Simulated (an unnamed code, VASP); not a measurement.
## C (amorphous carbon) in two plane-wave programs

One calculation is typed for both programs; each brings its own data sets. How far apart do they land? The cell is taken from a series of runs on this material, whose earlier steps may have relaxed, scaled, displaced or heated it; both programs get it as it stands.

Program: the unnamed code. Level of theory: plane waves, with VASP 6.6.1 beside it; PBE. Results are calculated unless marked as measured.

## (1) Starting point

The cell holds 220 atoms: 220 C. Its edges and angles: a = 11.455 Å, b = 11.455 Å, c = 11.455 Å, α = 90.0°, β = 90.0°, γ = 90.0°. As first built, before any earlier steps moved the atoms or strained the cell (in the runner's words): 220 atoms (220 C) placed at random at 2.92 g/cm^3, melted at 6000 K for 10 ps at fixed volume with the Tersoff potential (Tersoff, Phys. Rev. B 39, 5566 (1989)). Quenched from 6000 K to 300 K at 100 K/ps and fixed volume, held 5 ps, then minimised at fixed cell.

## (2) VASP: single point, PBE

A single point takes one fixed geometry, so differences don't come from the geometry; what else differs is listed under the comparison.

Lines of VASP's logs that name or quote its potential files are left out.

INCAR

```
SYSTEM = C
PREC = Accurate
ENCUT = 600
EDIFF = 1E-06
NELM = 120
ISMEAR = 0
SIGMA = 0.05
LREAL = Auto
ALGO = Normal
GGA = PE
NBANDS = 594
LORBIT = 11
LWAVE = .FALSE.
LCHARG = .FALSE.
ISIF = 2
LASPH = .TRUE.
GGA_COMPAT = .FALSE.
```

POSCAR

```
C
1.0
   11.4553000000      0.0000000000      0.0000000000
    0.0000000000     11.4553000000      0.0000000000
    0.0000000000      0.0000000000     11.4553000000
C
220
Direct
    0.9784900000      0.2719500000      0.8048600000
    0.4611500000      0.3628000000      0.2760700000
    0.6229300000      0.3561100000      0.0084900000
    0.2501400000      0.7384600000      0.5037600000
    0.8380000000      0.5200100000      0.3872900000
    0.7090200000      0.3510400000      0.3831300000
    0.8498800000      0.7141200000      0.9714600000
    0.7477100000      0.2150400000      0.5362600000
    0.2340600000      0.1912300000      0.1088200000
    0.8085000000      0.5195600000      0.0666000000
    0.4513400000      0.8210500000      0.3451000000
    0.9531200000      0.0263800000      0.7690100000
    0.8979700000      0.8634300000      0.2850800000
    0.2106200000      0.7877700000      0.0919400000
    0.7391200000      0.4886600000      0.6503600000
    0.4491300000      0.4110900000      0.7822200000
    0.1583600000      0.3963400000      0.0707300000
    0.0399100000      0.5956900000      0.4436300000
    0.7834600000      0.7753400000      0.2470400000
    0.2916300000      0.7607600000      0.7726300000
    0.4657800000      0.5063400000      0.0095600000
    0.9572100000      0.3509300000      0.0325100000
    0.6002500000      0.5790300000      0.3188300000
    0.8030200000      0.3393600000      0.7911400000
    0.7965600000      0.7903800000      0.4723200000
    0.7869600000      0.5811200000      0.7240000000
    0.2277300000      0.8721400000      0.7712600000
    0.0318300000      0.9357900000      0.1533000000
    0.4350600000      0.2263700000      0.0717100000
    0.9904100000      0.4137300000      0.6276700000
[... 184 atom lines left out ...]
    0.1564000000      0.2299000000      0.9153500000
    0.6461100000      0.1666600000      0.9075700000
    0.6240300000      0.6563800000      0.0597000000
    0.7911300000      0.3285400000      0.1783000000
    0.5861200000      0.9330800000      0.5987800000
    0.3478700000      0.3652000000      0.2142700000
```

KPOINTS

```
Automatic mesh
0
Gamma
1 1 1
0 0 0
```

PAW data sets: C (PBE family, release 64).

Started as:

```console
> export OMP_NUM_THREADS=3
> mpirun -np 1 vasp_gam
```

Numbers of over 12 decimals in the logs are rounded to 6 here.

Log:

```text
[banner, memory and clock lines left out]
running    1 mpi-ranks, on    1 nodes
[...]
Offloading initialized ...    1 GPUs detected
[...]
LDA part: xc-table for (Slater+PW92), standard interpolation
 POSCAR, INCAR and KPOINTS ok, starting setup
[...]
entering main loop
       N       E                     dE             d eps       ncg     rms          rms(c)
DAV:   1     0.643627349628E+04    0.64363E+04   -0.57632E+05  1188   0.170E+03
DAV:   2    -0.125760265775E+04   -0.76939E+04   -0.72128E+04  1502   0.363E+02
DAV:   3    -0.187457857057E+04   -0.61698E+03   -0.59071E+03  1432   0.970E+01
DAV:   4    -0.189255218395E+04   -0.17974E+02   -0.17776E+02  1416   0.173E+01
[...]
DAV:  19    -0.180978697997E+04   -0.72317E-05   -0.53697E-05  1336   0.125E-02    0.115E-02
DAV:  20    -0.180978698107E+04   -0.10938E-05   -0.11890E-05  1336   0.593E-03    0.729E-03
DAV:  21    -0.180978698170E+04   -0.62861E-06   -0.36960E-06  1080   0.322E-03
   1 F= -.18097870E+04 E0= -.18097491E+04  d E =-.758219E-01
```

OUTCAR, selected parts (step 2):

```text
  FREE ENERGIE OF THE ION-ELECTRON SYSTEM (eV)
  ---------------------------------------------------
  free  energy   TOTEN  =     -1809.7869816971 eV

  energy  without entropy=    -1809.7111597833  energy(sigma->0) =    -1809.74907074
```

The run ends at a pressure of 3.08 GPa, with forces up to 4.7 eV/Å.

## (3) the unnamed code: single point, PBE

The unnamed code runs on its default PAW (the set named soft_2) files.

The same cell, functional, mesh and smearing now go to the unnamed code, which takes its cutoff from its data sets.

input.yaml

```yaml
crystal:
  lattice:
    - [11.4553, 0.0, 0.0]
    - [0.0, 11.4553, 0.0]
    - [0.0, 0.0, 11.4553]
  atoms:
    - { symbol: C, position: [0.97849, 0.27195, 0.80486] }
    - { symbol: C, position: [0.46115, 0.3628, 0.27607] }
    - { symbol: C, position: [0.62293, 0.35611, 0.00849] }
    - { symbol: C, position: [0.25014, 0.73846, 0.50376] }
    - { symbol: C, position: [0.838, 0.52001, 0.38729] }
    - { symbol: C, position: [0.70902, 0.35104, 0.38313] }
    - { symbol: C, position: [0.84988, 0.71412, 0.97146] }
    - { symbol: C, position: [0.74771, 0.21504, 0.53626] }
    - { symbol: C, position: [0.23406, 0.19123, 0.10882] }
    - { symbol: C, position: [0.8085, 0.51956, 0.0666] }
    - { symbol: C, position: [0.45134, 0.82105, 0.3451] }
    - { symbol: C, position: [0.95312, 0.02638, 0.76901] }
    - { symbol: C, position: [0.89797, 0.86343, 0.28508] }
    - { symbol: C, position: [0.21062, 0.78777, 0.09194] }
    - { symbol: C, position: [0.73912, 0.48866, 0.65036] }
    - { symbol: C, position: [0.44913, 0.41109, 0.78222] }
    - { symbol: C, position: [0.15836, 0.39634, 0.07073] }
    - { symbol: C, position: [0.03991, 0.59569, 0.44363] }
    - { symbol: C, position: [0.78346, 0.77534, 0.24704] }
    - { symbol: C, position: [0.29163, 0.76076, 0.77263] }
    - { symbol: C, position: [0.46578, 0.50634, 0.00956] }
    - { symbol: C, position: [0.95721, 0.35093, 0.03251] }
    - { symbol: C, position: [0.60025, 0.57903, 0.31883] }
    - { symbol: C, position: [0.80302, 0.33936, 0.79114] }
    - { symbol: C, position: [0.79656, 0.79038, 0.47232] }
    - { symbol: C, position: [0.78696, 0.58112, 0.724] }
    - { symbol: C, position: [0.22773, 0.87214, 0.77126] }
    - { symbol: C, position: [0.03183, 0.93579, 0.1533] }
    - { symbol: C, position: [0.43506, 0.22637, 0.07171] }
    - { symbol: C, position: [0.99041, 0.41373, 0.62767] }
[... 184 atom lines left out ...]
    - { symbol: C, position: [0.1564, 0.2299, 0.91535] }
    - { symbol: C, position: [0.64611, 0.16666, 0.90757] }
    - { symbol: C, position: [0.62403, 0.65638, 0.0597] }
    - { symbol: C, position: [0.79113, 0.32854, 0.1783] }
    - { symbol: C, position: [0.58612, 0.93308, 0.59878] }
    - { symbol: C, position: [0.34787, 0.3652, 0.21427] }
kpoints:
  mp_grid: { grid: [1, 1, 1] }
hamiltonian:
  xc: pbe
scf:
  occupations: { method: gaussian, width: 0.05 }
output:
  forces: true
  stress: true
  populations: intrinsic
  dos:
    method: { smearing: { sigma: 0.1 } }
    de: 0.1
    projected: { site_lists: { C: [C] } }
  eigenvalues: true
  write_density: true
  write_potential: true
  volumetric_format: npy
```

Started as:

```console
> dft run input.yaml --threads 8 --pin off --max-ram 15872MiB --backend cpu --events-out ev --progress --plain --runs-dir out
```

Log:

```text
Engine: dft, x86_64-unknown-linux-gnu
Pseudopotentials: kind: paw
Pseudopotential: C, paw, valence charge 4, recommended cutoff 420 eV (normal), C.paw
Functional definition: PBE
  parameter kappa = 0.804
  parameter beta = 0.066725
  exchange = pbe_x(kappa = kappa, mu = beta*pi^2/3)
  correlation = pbe_c(beta = beta)
Crystal: 220 atoms, lattice volume = 1503.209 Å³
Basis set: ecut = 420 eV, 29423 PW (Γ), exchange–correlation on 160×160×160 points (8 copies of the dense FFT grid, shifted against one another)
Bands: 660, of which v1, the nominal top of the filled ones, is band 440 counted from 1 (439 counted from 0)
Symmetry: 1 space group operations
Space group: P1 (ITA 1), of the structure as read, at distance tolerance 1.1e-4 Å
k-points: 1
Non-local potential: C, projectors of the file, l = 0: 2, l = 1: 2, l = 2: 1
PAW form: soft (Blöchl's): semilocal exchange-correlation on the pseudo side does not see the compensation charge
PAW one-centre angular grid: C, 110 points (default); XC on 64 Gauss nodes
Initial density: superposition of atomic densities (neutral atoms: chi_scale 0, normalization atom), corrected by the library's trained network
Initial wavefunctions: pseudopotential atomic-orbital guess
Functional: x = pbe(κ = 0.804, μ = 0.219515), c = pbe(β = 0.066725)
SCF iter   1: F=—  HF=-54987.718836 eV  |F-HF|=—  |Δ(HF+E_count)|=         —  Δρ=1.69e-2  dr2=9.64e0  ethr=1.77e-3  ⟨swp⟩=6.0  Hψ=2669  notcnv=0  defer=167
preconditioner: auto → Resta (q_TF=auto, 2.495 Å⁻¹)  ε∞=4.7  [insulator: Δε(μ)=0.063 eV  Ē_g=14.821 eV  σ=0.050 eV  W_gap=0.62  n_scr=388 (ndim 8)  ℏωp=28.4 eV  f_vac=0.001  D(μ)=39.06/eV (n_scr^D=250)  ε∞_Penn≈4.7]
SCF iter   2: F=—  HF=-54986.872107 eV  |F-HF|=—  |Δ(HF+E_count)|=   8.47e-1  Δρ=7.80e-3  dr2=1.75e0  ethr=1.10e-3  ⟨swp⟩=1.0  Hψ=759  notcnv=0  defer=171
SCF iter   3: F=—  HF=-54986.642660 eV  |F-HF|=—  |Δ(HF+E_count)|=   2.29e-1  Δρ=1.86e-3  dr2=6.15e-2  ethr=1.99e-4  ⟨swp⟩=3.0  Hψ=790  notcnv=0  defer=202
SCF iter   4: F=—  HF=-54986.636073 eV  |F-HF|=—  |Δ(HF+E_count)|=   6.59e-3  Δρ=4.46e-4  dr2=3.58e-3  ethr=6.99e-6  ⟨swp⟩=3.0  Hψ=995  notcnv=0  defer=202
SCF iter   5: F=—  HF=-54986.636026 eV  |F-HF|=—  |Δ(HF+E_count)|=   4.65e-5  Δρ=1.12e-4  dr2=3.33e-4  ethr=4.06e-7  ⟨swp⟩=3.0  Hψ=944  notcnv=0  defer=202
SCF iter   6: F=—  HF=-54986.636020 eV  |F-HF|=—  |Δ(HF+E_count)|=   6.73e-6  Δρ=2.79e-5  dr2=1.30e-5  ethr=3.78e-8  ⟨swp⟩=3.0  Hψ=796  notcnv=0  defer=202
SCF iter   7: F=—  HF=-54986.636313 eV  |F-HF|=—  |Δ(HF+E_count)|=   2.93e-4  Δρ=9.16e-6  dr2=2.89e-6  ethr=1.48e-9  ⟨swp⟩=2.0  Hψ=1095  notcnv=0  defer=202
SCF iter   8: F=—  HF=-54986.636313 eV  |F-HF|=—  |Δ(HF+E_count)|=   5.12e-7  Δρ=2.67e-6  dr2=1.69e-7  ethr=3.28e-10  ⟨swp⟩=2.0  Hψ=526  notcnv=0  defer=202
SCF iter   9: F=-54986.636313 eV  HF=-54986.636313 eV  |F-HF|=6.77e-10  |Δ(HF+E_count)|=   5.08e-8  Δρ=8.53e-7  dr2=1.74e-8  ethr=1.14e-11  ⟨swp⟩=20.0  Hψ=5366  notcnv=0
SCF 1 converged in 9 iterations: F = -54986.636313 eV  dr2 = 1.74e-8
  greatest PAW one-centre occupation: 0.694 electrons in one spin orbital (limit 2), on the C atom at site 36 (counted from 0), in its partial waves of l = 0
SCF converged after 9 iterations
Free energy (F): -54986.636313 eV
Harris-Foulkes:  -54986.636313 eV  (|F-HF|=6.77e-10)
Internal energy: -54986.560440 eV  (E = F + TS)
E sigma→0 (E₀):  -54986.598377 eV
Entropy (-TS):   -0.075873 eV (-0.345 meV/atom)
Fermi energy:    10.760511 eV
--- Per-component energies (eV) ---
  E_band       = 1386.989671
  E_kinetic    = 19886.263584
  E_local      = -21021.995966  (includes V_loc(G=0)·N_el)
  E_nonlocal   = 5949.324949
  E_hartree    = 5543.595062
  E_xc         = -10555.571068
  E_vxc        = -13084.263092  (∫ρ·V_xc dr)
  E_paw        = -21801.729970  (= ΣΔE_a)
  E_vpaw       = -1429.528762  (= ΣTr[D̂ρ^β])
  E_aug_tail   = 0.001599  (compensation charges beyond the density's cutoff)
  E_ewald      = -32986.448629
  E_smearing   = -0.075873  (= −TS)
  E_closure    = -0.000000  (closes the sum)
  Σ components = -54986.636313   (vs F -54986.636313, Δ=0.00e0)
--- Forces (eV/Å), atoms counted from 1 ---
  atom   1  C     -0.36908140     0.56359443     0.84270943
  atom   2  C      0.35681810     0.12972470    -1.23172189
  atom   3  C      1.94465435    -0.97832008     0.65894676
  atom   4  C     -1.34530005    -0.77595189    -1.02828955
  atom   5  C      3.00082098    -0.41367080    -1.46128135
  atom   6  C     -0.81900919     0.19482331    -3.14238934
  atom   7  C     -2.04681043     0.88472378    -0.90017380
  atom   8  C      0.48151619    -1.00713088    -0.42659910
  atom   9  C      1.80115783    -0.90311656     0.13501345
  atom  10  C     -1.80419745    -1.73756743     1.29814602
  atom  11  C     -0.10524593    -0.99019523    -0.50608288
  atom  12  C      0.49841237    -0.45251665     0.74496410
[...]
--- intrinsic populations: 220 sites ---
  site symbol       q [e]
     0      C      3.9956
     1      C      3.9731
     2      C      3.9909
     3      C      4.0315
     4      C      3.9445
     5      C      4.0737
     6      C      3.9803
     7      C      3.9837
     8      C      4.0529
     9      C      3.9822
    10      C      3.9744
    11      C      4.0568
    12      C      4.0178
    13      C      3.9542
    14      C      3.9826
    15      C      4.0142
    16      C      3.9820
    17      C      3.9975
    18      C      3.9569
    19      C      3.9996
    20      C      3.9766
    21      C      4.0469
    22      C      4.0687
    23      C      4.0142
[...]
212      C      3.9872
   213      C      3.9798
   214      C      4.0079
   215      C      3.9834
   216      C      4.0275
   217      C      3.9959
   218      C      3.9851
   219      C      3.9596
  spilling = -0.000000 (of n_electrons = 880.000000)
```

It took 27 s on 8 threads of AMD EPYC 7R43 (Zen 3), shared host; peak memory 2.7 GiB.

## (4) Side by side

Known differences besides the potentials themselves: the cutoff is 420 eV in the unnamed code and 600 eV in VASP (PREC = Accurate, projectors in real space). Total energies have different zeros and are not compared.

Compared:

| quantity | unnamed code | VASP | difference |
| --- | --- | --- | --- |
| pressure (GPa) | 3.08 | 3.08 | 0.00 |

Forces on 9 of the 220 atoms, those with the largest forces and the largest differences (eV/Å; atoms numbered as in POSCAR):

| atom | unnamed code x, y, z | VASP x, y, z |
| --- | --- | --- |
| C14 | 3.375, 1.136, 1.817 | 3.366, 1.125, 1.819 |
| C34 | -3.667, -1.416, 0.735 | -3.648, -1.400, 0.721 |
| C142 | 1.201, 0.684, 0.052 | 1.201, 0.666, 0.087 |
| C157 | 3.337, 3.039, -0.160 | 3.347, 3.046, -0.145 |
| C166 | -3.760, -0.933, 1.995 | -3.728, -0.935, 1.983 |
| C170 | 3.830, -0.122, 2.705 | 3.836, -0.097, 2.736 |
| C193 | -1.092, -4.303, 0.113 | -1.081, -4.313, 0.103 |
| C196 | 0.457, -0.188, 0.822 | 0.431, -0.161, 0.795 |
| C201 | -0.324, -2.706, 3.047 | -0.317, -2.708, 3.033 |

The forces differ by 12 meV/Å r.m.s., which is 1.0 % of the r.m.s. force of 1.292 eV/Å (both taken over all components).

## (5) What came out

* r.m.s. force difference (single point, PBE): 0.96 % of the r.m.s. force

What this shows: The r.m.s. force difference is 0.96 % of the r.m.s. force (single point, PBE), within the 3 % picked in this series as the mark of a large difference. How closely two codes agree says nothing of how well the functional describes the real material.

[Lines on the potential files, build, host, timing and source positions are cut from VASP's logs without a mark.]

[Logs are printed without paths, hosts, clocks, repeated set-up lines and the standing remarks that a program may print on its own settings, such as how far it seeks lower states.]

[Hosts, paths, dates, database ids (printed as entryN), source tags and the programs' standing remarks are cut or masked in the printed files.]

[VASP runs that did not converge can be left out without a line of their own.]
